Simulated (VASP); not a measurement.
Input of a VASP 6.6.1 run:

File INCAR:

```
PREC = Accurate
ENCUT = 520
EDIFF = 1E-7
ISMEAR = -1
SIGMA = 0.05
LREAL = False
LASPH = True
NELM = 100
ALGO = Normal
ISIF = 2
LWAVE = False
LCHARG = False
LNONCOLLINEAR = True
MAGMOM = 0 0 0 0 0 0 0 0 0
LORBIT = 11
LSORBIT = True
GGA_COMPAT = False
LMAXMIX = 4
GGA = PS
```

File KPOINTS:

```
regular mesh
0
Gamma
  6 6 3
```

Contents of POSCAR:

```
HfTeSe
1.0
    3.8840129109      0.0000000000      0.0000000000
   -1.9420064555      3.3636538495      0.0000000000
    0.0000000000      0.0000000000      6.7695796500
Hf Te Se
1 1 1
Direct
    0.0000000000      0.0000000000      0.9817656800
    0.6666666667      0.3333333333      0.2507150000
    0.3333333333      0.6666666667      0.7675193100
```

KPOINTS_OPT

```
path GMKGALHA,LM,KH
10
line-mode
reciprocal
 0.0000000000  0.0000000000  0.0000000000  G
 0.5000000000  0.0000000000  0.0000000000  M

 0.5000000000  0.0000000000  0.0000000000  M
 0.3333333333  0.3333333333  0.0000000000  K

 0.3333333333  0.3333333333  0.0000000000  K
 0.0000000000  0.0000000000  0.0000000000  G

 0.0000000000  0.0000000000  0.0000000000  G
 0.0000000000  0.0000000000  0.5000000000  A

 0.0000000000  0.0000000000  0.5000000000  A
 0.5000000000  0.0000000000  0.5000000000  L

 0.5000000000  0.0000000000  0.5000000000  L
 0.3333333333  0.3333333333  0.5000000000  H

 0.3333333333  0.3333333333  0.5000000000  H
 0.0000000000  0.0000000000  0.5000000000  A

 0.5000000000  0.0000000000  0.5000000000  L
 0.5000000000  0.0000000000  0.0000000000  M

 0.3333333333  0.3333333333  0.0000000000  K
 0.3333333333  0.3333333333  0.5000000000  H
```

Potentials or basis: VASP PAW PBE potentials, release 64 (Hf_pv, Te, Se).

Run with:

```sh
$ cat potpaw_PBE.64/Hf_pv/POTCAR potpaw_PBE.64/Te/POTCAR potpaw_PBE.64/Se/POTCAR > POTCAR
$ mpirun -np 1 vasp_ncl > vasp.out
```

What does it give for the pressure?

-1.9 GPa.

Estimate the largest force.

0.136 eV/Å.

Forces on the atoms (eV/Å):
```
Hf   0.000  0.000 -0.136
Te   0.000  0.000  0.077
Se   0.000  0.000  0.059
```

Caveat: the PAW data sets were made with another functional, which shifts forces and pressure a little; this functional lacks dispersion, which binds the layers, so the pressure and a relaxed spacing across them are unreliable.

The PBEsol band structure with spin-orbit coupling behind this (3 atoms in its input) took 9 min on one MPI rank of Intel Xeon Platinum 8375C (Ice Lake). The host was shared, so the time is rough.
